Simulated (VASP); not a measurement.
# AlInSb2 in VASP: notebook

The runs below take AlInSb2 through single point, with r2SCAN.

Program: VASP 6.6.1. These are calculated values, not measurements. Logs are shortened: lines on timing, memory, paths and dates and some standing lists are left out, and cuts for length are marked.

### Step 1. The cell of the first run

The structure is tetragonal, space group P-4m2 (No. 115). The conventional cell has a = 4.506 Å, b = 4.506 Å, c = 6.349 Å, α = 90.00°, β = 90.00°, γ = 90.00°. Al (site symmetry -4m2) has 4 Sb at 2.70 Å within 3.6 Å. In (site symmetry -4m2) has 4 Sb at 2.82 Å within 3.7 Å. Sb (site symmetry 2mm) has 2 Al at 2.70 Å and 2 In at 2.82 Å within 3.6 Å.

### Step 2. Single point, r2SCAN

Contents of POSCAR:

```
AlInSb2
1.0
    4.5061660000      0.0000000000      0.0000000000
    0.0000000000      4.5061660000      0.0000000000
    0.0000000000      0.0000000000      6.3488230000
Al In Sb
1 1 2
Direct
    0.0000000000      0.0000000000      0.0000000000
    0.5000000000      0.5000000000      0.5000000000
    0.0000000000      0.5000000000      0.2333650000
    0.5000000000      0.0000000000      0.7666350000
```

Contents of INCAR.step1:

```
PREC = Accurate ; ENCUT = 520
ISMEAR = 0 ; SIGMA = 0.01
LREAL = F ; LASPH = T
NELM = 80 ; NBANDS = 21
GGA = PE ; ALGO = Normal
EDIFF = 1E-4 ; LWAVE = T
LCHARG = F
```

Contents of INCAR.step2:

```
PREC = Accurate ; ENCUT = 520
EDIFF = 1E-7 ; ISMEAR = 0
SIGMA = 0.01 ; LREAL = F
LASPH = T ; NELM = 80
ALGO = Normal ; ISIF = 2
LWAVE = F ; LCHARG = F
METAGGA = R2SCAN ; LMIXTAU = T
NBANDS = 21 ; ISTART = 1
```

Contents of KPOINTS:

```
Automatic mesh
0
Gamma
  4 4 4
```

Potentials or basis: VASP PAW PBE potentials, release 64 (Al, In_d, Sb).

On the command line:

```sh
> cat potpaw_PBE.64/Al/POTCAR potpaw_PBE.64/In_d/POTCAR potpaw_PBE.64/Sb/POTCAR > POTCAR
> cp INCAR.step1 INCAR
> mpirun -np 1 vasp_std > vasp.out
> cp INCAR.step2 INCAR
> mpirun -np 1 vasp_std > vasp.out
```

OUTCAR:

```text
PREC = Accurate
   ENCUT = 520
   EDIFF = 1E-7
   ISMEAR = 0
   LREAL = F
   LASPH = T
   NELM = 80
   ISIF = 2
   METAGGA = R2SCAN
   ISTART = 1

 ion  position               nearest neighbor table
   1  0.000  0.000  0.000-   3 2.70   4 2.70   3 2.70   4 2.70
   2  0.500  0.500  0.500-   3 2.82   4 2.82   4 2.82   3 2.82
   3  0.000  0.500  0.233-   1 2.70   1 2.70   2 2.82   2 2.82
   4  0.500  0.000  0.767-   1 2.70   1 2.70   2 2.82   2 2.82

  LATTYP: Found a simple tetragonal cell.
 ALAT       =     4.5061660000
 C/A-ratio  =     1.4089190234

  Lattice vectors:

 A1 = (   4.5061660000,   0.0000000000,   0.0000000000)
 A2 = (   0.0000000000,   4.5061660000,   0.0000000000)
 A3 = (   0.0000000000,   0.0000000000,   6.3488230000)

Analysis of symmetry for initial positions (statically):
=====================================================================
 Subroutine PRICEL returns:
 Original cell was already a primitive cell.

 Routine SETGRP: Setting up the symmetry group for a
 simple tetragonal supercell.

 Subroutine GETGRP returns: Found  8 space group operations
 (whereof  8 operations were pure point group operations)
 out of a pool of 16 trial point group operations.

The static configuration has the point symmetry D_2d.

Analysis of symmetry for dynamics (positions and initial velocities):
=====================================================================
 Subroutine PRICEL returns:
 Original cell was already a primitive cell.

 Routine SETGRP: Setting up the symmetry group for a
 simple tetragonal supercell.

 Subroutine GETGRP returns: Found  8 space group operations
 (whereof  8 operations were pure point group operations)
 out of a pool of 16 trial point group operations.

The dynamic configuration has the point symmetry D_2d.

 Subroutine INISYM returns: Found  8 space group operations
 (whereof  8 operations are pure point group operations),
 and found     1 'primitive' translations

----------------------------------------------------------------------------------------

                                     Primitive cell

  volume of cell :     128.9162

  direct lattice vectors                    reciprocal lattice vectors
     4.506166000  0.000000000  0.000000000     0.221918145  0.000000000  0.000000000
     0.000000000  4.506166000  0.000000000     0.000000000  0.221918145  0.000000000
     0.000000000  0.000000000  6.348823000     0.000000000  0.000000000  0.157509510

[... 79 lines left out ...]
   NELM   =     80;   NELMIN=  2; NELMDL=  0     # of ELM steps
   EDIFF  = 0.1E-06   stopping-criterion for ELM
   LREAL  =      F    real-space projection
   EDIFFG = 0.1E-05   stopping-criterion for IOM
   NSW    =      0    number of steps for IOM
   IBRION =     -1    ionic relax: 0-MD 1-quasi-New 2-CG
   NFREE  =      0    steps in history (QN), initial steepest desc. (CG)
   ISIF   =      2    stress and relaxation
   ISYM   =      2    0-nonsym 1-usesym 2-fastsym
   POTIM  = 0.5000    time-step for ionic-motion
   TEBEG  =    0.0;   TEEND  =   0.0 temperature during run
   PSTRESS=    0.0 pullay stress
   NELECT =      26.0000    total number of electrons
   NUPDOWN=      -1.0000    fix difference up-down
   EMIN   =  10.00;   EMAX   =-10.00  energy-range for DOS
   EFERMI =   0.00;   METHOD = LEGACY
   ISMEAR =     0;   SIGMA  =   0.01  broadening in eV -4-tet -1-fermi 0-gaus
   EFERMI_NEDOS =   21; number of points for ismear=-14 and -15
   IALGO  =     38    algorithm
   IMIX   =      4    mixing-type and parameters
     AMIX     =   0.40;   BMIX     =  1.00
     AMIX_MAG =   1.60;   BMIX_MAG =  1.00
  volume/ion in A,a.u.               =      32.23       217.49
  Fermi-wavevector in a.u.,A,eV,Ry     =   0.960056  1.814244 12.540603  0.921708
  Thomas-Fermi vector in A             =   2.089307
   LORBIT       =      0    0 simple, 1 ext, 2 COOP (PROOUT), +10 PAW based schemes
   METAGGA = R2SCAN    functional components
   LHFCALC =     F    Hartree Fock is set to
   AEXX    =    0.0000 exact exchange contribution
   IVDW    =     0    specifies the selected vdW correction
   LEPSILON=     F    determine dielectric tensor
   LRPA    =     F    only Hartree local field effects (RPA)
 non-spin polarized calculation
 Gauss-broadening in eV      SIGMA  =   0.01
  energy-cutoff  :      520.00
  volume of cell :      128.92
 maximum number of plane-waves:      3515
 NGX is ok and might be reduce to    36
   NGX = 17   NGY = 17   NGZ = 23

 number of electron      26.0000011 magnetization

 Free energy of the ion-electron system (eV)
  ---------------------------------------------------
  ext. energy  EPLUGINS =         0.00000000
  ---------------------------------------------------
  free energy    TOTEN  =       -81.59631099 eV

  energy without entropy =      -81.59631099  energy(sigma->0) =      -81.59631099

 E-fermi :   4.6929     XC(G=0):  -9.0650

 val. band max:        4.5823267375   @ k =   0.0000   0.0000   0.0000
 cond. band min:       5.5170579842   @ k =   0.0000   0.0000   0.0000
 fundamental gap:      0.9347312467
 Fermi energy:         4.6928867813

 k-point     1 :       0.0000    0.0000    0.0000
  band No.  band energies     occupation
      1     -10.4023      2.00000
      2     -10.3386      2.00000
      3     -10.3386      2.00000
      4     -10.2735      2.00000
      5     -10.2611      2.00000
      6      -6.4223      2.00000
[... 421 lines left out ...]
     20       9.6737      0.00000
     21       9.9444      0.00000

------------------------ aborting loop because EDIFF is reached ----------------------------------------

  FORCE on cell =-STRESS in cart. coord.  units (eV):
  Direction    XX          YY          ZZ          XY          YZ          ZX
  --------------------------------------------------------------------------------------
  -------------------------------------------------------------------------------------
  Total        0.0949206      0.0949206     -0.1859226      0.0000000      0.0000000     -0.0000000
  in kB        1.1796784      1.1796784     -2.3106548      0.0000000      0.0000000     -0.0000000
  external PRESSURE =       0.0162340 kB  Pullay stress =       0.0000000 kB

 VOLUME and BASIS-vectors are now :
 -----------------------------------------------------------------------------
  energy-cutoff  :      520.00
  volume of cell :      128.92
      direct lattice vectors                 reciprocal lattice vectors
     4.506166000  0.000000000  0.000000000     0.221918145  0.000000000  0.000000000
     0.000000000  4.506166000  0.000000000     0.000000000  0.221918145  0.000000000
     0.000000000  0.000000000  6.348823000     0.000000000  0.000000000  0.157509510

 POSITION                                       TOTAL-FORCE (eV/Angst)
 -----------------------------------------------------------------------------------
      0.00000      0.00000      0.00000         0.000000     -0.000000     -0.000000
      2.25308      2.25308      3.17441         0.000000      0.000000     -0.000000
      0.00000      2.25308      1.48159         0.000000      0.000000     -0.030757
      2.25308      0.00000      4.86723         0.000000      0.000000      0.030757
 -----------------------------------------------------------------------------------
    total drift:                                0.000000      0.000000      0.000000

  FREE ENERGIE OF THE ION-ELECTRON SYSTEM (eV)
  ---------------------------------------------------
  free  energy   TOTEN  =       -81.5963109934 eV

  energy  without entropy=      -81.5963109934  energy(sigma->0) =      -81.59631099
```

OSZICAR.step1:

```text
N       E                     dE             d eps       ncg     rms          rms(c)
DAV:   1     0.163849214331E+03    0.16385E+03   -0.10166E+04   756   0.109E+03
DAV:   2    -0.120071057436E+01   -0.16505E+03   -0.15884E+03   826   0.261E+02
DAV:   3    -0.147858506002E+02   -0.13585E+02   -0.13271E+02   953   0.810E+01
DAV:   4    -0.152013258942E+02   -0.41548E+00   -0.41517E+00   874   0.162E+01
DAV:   5    -0.152242817165E+02   -0.22956E-01   -0.22955E-01  1163   0.365E+00    0.534E+00
DAV:   6    -0.150457715267E+02    0.17851E+00   -0.27875E-01  1118   0.603E+00    0.322E+00
DAV:   7    -0.150144701948E+02    0.31301E-01   -0.18243E-01   996   0.290E+00    0.745E-01
DAV:   8    -0.150153270761E+02   -0.85688E-03   -0.18408E-02   994   0.140E+00    0.483E-01
DAV:   9    -0.150163987247E+02   -0.10716E-02   -0.21003E-03   869   0.299E-01    0.156E-01
DAV:  10    -0.150167651690E+02   -0.36644E-03   -0.29587E-04   841   0.858E-02    0.528E-02
DAV:  11    -0.150168501892E+02   -0.85020E-04   -0.78134E-05   737   0.617E-02
   1 F= -.15016850E+02 E0= -.15016850E+02  d E =-.487035E-39
```

Wall time 5.4 min (1 thread of Intel Xeon 8259CL, shared host); peak memory 0.28 GiB.

Results:

| Item | Value |
| --- | --- |
| Free energy | -81.5963 eV |
| Pressure | 0.0 GPa |
| Largest force | 0.031 eV/Å |
| Band gap on the k mesh | 0.93 eV |

Forces in eV/Å, atoms in the order of the input:
```
Al   0.000  0.000  0.000
In   0.000  0.000  0.000
Sb   0.000  0.000 -0.031
Sb   0.000  0.000  0.031
```

Caveat: the PAW data sets were made with another functional, which shifts forces and pressure a little; spin-orbit coupling is left out, which moves the levels of the heavy elements. A k mesh can miss the band edges.

### Step 3. Single point, r2SCAN

POSCAR, as its differences from that of step 2:

```diff
@@ -9,3 +9,3 @@
     0.0000000000      0.0000000000      0.0000000000
-    0.5000000000      0.5000000000      0.5000000000
+    0.5022191815      0.5000000000      0.5000000000
     0.0000000000      0.5000000000      0.2333650000
```

Contents of INCAR.step1:

```
  ALGO = Normal
  EDIFF = 1E-4
  ENCUT = 520
  GGA = PE
  ISMEAR = 0
  LASPH = True
  LCHARG = False
  LREAL = False
  LWAVE = True
  NBANDS = 21
  NELM = 100
  PREC = Accurate
  SIGMA = 0.01
```

Contents of INCAR.step2:

```
  ALGO = Normal
  EDIFF = 1E-7
  ENCUT = 520
  ISIF = 2
  ISMEAR = 0
  ISTART = 1
  LASPH = True
  LCHARG = True
  LELF = True
  LMIXTAU = True
  LREAL = False
  LVHAR = True
  LWAVE = False
  METAGGA = R2SCAN
  NBANDS = 21
  NELM = 100
  PREC = Accurate
  SIGMA = 0.01
```

Contents of KPOINTS:

```
k-points
0
Gamma
  4 4 4
```

Potentials or basis: VASP PAW PBE potentials, release 64 (Al, In_d, Sb).

On the command line:

```sh
> cat potpaw_PBE.64/Al/POTCAR potpaw_PBE.64/In_d/POTCAR potpaw_PBE.64/Sb/POTCAR > POTCAR
> cp INCAR.step1 INCAR
> mpirun -np 1 vasp_std > vasp.out
> cp INCAR.step2 INCAR
> mpirun -np 1 vasp_std > vasp.out
```

OUTCAR:

```text
EDIFF = 1E-7
   ENCUT = 520
   ISIF = 2
   ISMEAR = 0
   ISTART = 1
   LASPH = True
   LREAL = False
   METAGGA = R2SCAN
   NELM = 100
   PREC = Accurate

 ion  position               nearest neighbor table
   1  0.000  0.000  0.000-   3 2.70   4 2.70   3 2.70   4 2.70
   2  0.502  0.500  0.500-   3 2.81   4 2.82   4 2.82   3 2.83
   3  0.000  0.500  0.233-   1 2.70   1 2.70   2 2.81   2 2.83
   4  0.500  0.000  0.767-   1 2.70   1 2.70   2 2.82   2 2.82

  LATTYP: Found a simple tetragonal cell.
 ALAT       =     4.5061660000
[... 767 lines left out ...]
     20       9.6289      0.00000
     21      10.4935      0.00000

 [... further k-points ...]
[... 5 lines left out ...]
  --------------------------------------------------------------------------------------
  -------------------------------------------------------------------------------------
  Total        0.0962461      0.0944770     -0.1847957      0.0000000      0.0000000     -0.0759382
  in kB        1.1961515      1.1741650     -2.2966496      0.0000000      0.0000000     -0.9437643
  external PRESSURE =       0.0245556 kB  Pullay stress =       0.0000000 kB

 VOLUME and BASIS-vectors are now :
 -----------------------------------------------------------------------------
  energy-cutoff  :      520.00
  volume of cell :      128.92
      direct lattice vectors                 reciprocal lattice vectors
     4.506166000  0.000000000  0.000000000     0.221918145  0.000000000  0.000000000
     0.000000000  4.506166000  0.000000000     0.000000000  0.221918145  0.000000000
     0.000000000  0.000000000  6.348823000     0.000000000  0.000000000  0.157509510

 POSITION                                       TOTAL-FORCE (eV/Angst)
 -----------------------------------------------------------------------------------
      0.00000      0.00000      0.00000        -0.005632      0.000000      0.000029
      2.26308      2.25308      3.17441        -0.065202      0.000000      0.000933
      0.00000      2.25308      1.48159         0.066011      0.000000     -0.031571
      2.25308      0.00000      4.86723         0.004823      0.000000      0.030609
 -----------------------------------------------------------------------------------
    total drift:                               -0.000608      0.000000      0.000007

  FREE ENERGIE OF THE ION-ELECTRON SYSTEM (eV)
  ---------------------------------------------------
  free  energy   TOTEN  =       -81.5959850913 eV

  energy  without entropy=      -81.5959850913  energy(sigma->0) =      -81.59598509
```

OUTCAR.step1:

```text
EDIFF = 1E-4
   ENCUT = 520
   GGA = PE
   ISMEAR = 0
[... 806 lines left out ...]
      0.00000      0.00000      0.00000        -0.005685      0.000000      0.000023
      2.26308      2.25308      3.17441        -0.064134      0.000000      0.000924
      0.00000      2.25308      1.48159         0.066020      0.000000     -0.077407
      2.25308      0.00000      4.86723         0.003799      0.000000      0.076460
 -----------------------------------------------------------------------------------
    total drift:                               -0.000471      0.000000      0.000007

  FREE ENERGIE OF THE ION-ELECTRON SYSTEM (eV)
  ---------------------------------------------------
  free  energy   TOTEN  =       -15.0165305067 eV

  energy  without entropy=      -15.0165305067  energy(sigma->0) =      -15.01653051
```

OSZICAR.step1:

```text
N       E                     dE             d eps       ncg     rms          rms(c)
DAV:   1     0.164540021176E+03    0.16454E+03   -0.10025E+04  1260   0.108E+03
DAV:   2    -0.111857595419E+01   -0.16566E+03   -0.15966E+03  1340   0.262E+02
DAV:   3    -0.147679623095E+02   -0.13649E+02   -0.13471E+02  1574   0.826E+01
DAV:   4    -0.152029549697E+02   -0.43499E+00   -0.43456E+00  1513   0.165E+01
DAV:   5    -0.152240649301E+02   -0.21110E-01   -0.21109E-01  1889   0.349E+00    0.534E+00
DAV:   6    -0.150453965804E+02    0.17867E+00   -0.27917E-01  1844   0.606E+00    0.321E+00
DAV:   7    -0.150141327344E+02    0.31264E-01   -0.18335E-01  1665   0.290E+00    0.747E-01
DAV:   8    -0.150149954317E+02   -0.86270E-03   -0.18284E-02  1619   0.139E+00    0.477E-01
DAV:   9    -0.150161072816E+02   -0.11118E-02   -0.22093E-03  1441   0.305E-01    0.145E-01
DAV:  10    -0.150164480220E+02   -0.34074E-03   -0.28117E-04  1393   0.859E-02    0.547E-02
DAV:  11    -0.150165305067E+02   -0.82485E-04   -0.78536E-05  1180   0.633E-02
   1 F= -.15016531E+02 E0= -.15016531E+02  d E =-.549705E-39
```

It took 7.5 min on 1 thread of Intel Xeon 8259CL, shared host; peak memory 0.31 GiB.

Results:

```yaml
Free_energy: -81.5960 eV
Pressure: 0.0 GPa
Largest_force: 0.073 eV/Å
Band_gap_on_the_k_mesh: 0.93 eV
```

Forces on the atoms (eV/Å):
```
Al  -0.006  0.000  0.000
In  -0.065  0.000  0.001
Sb   0.066  0.000 -0.032
Sb   0.005  0.000  0.031
```

Caveat: the PAW data sets were made with another functional, which shifts forces and pressure a little; spin-orbit coupling is left out, which moves the levels of the heavy elements. A k mesh can miss the band edges.
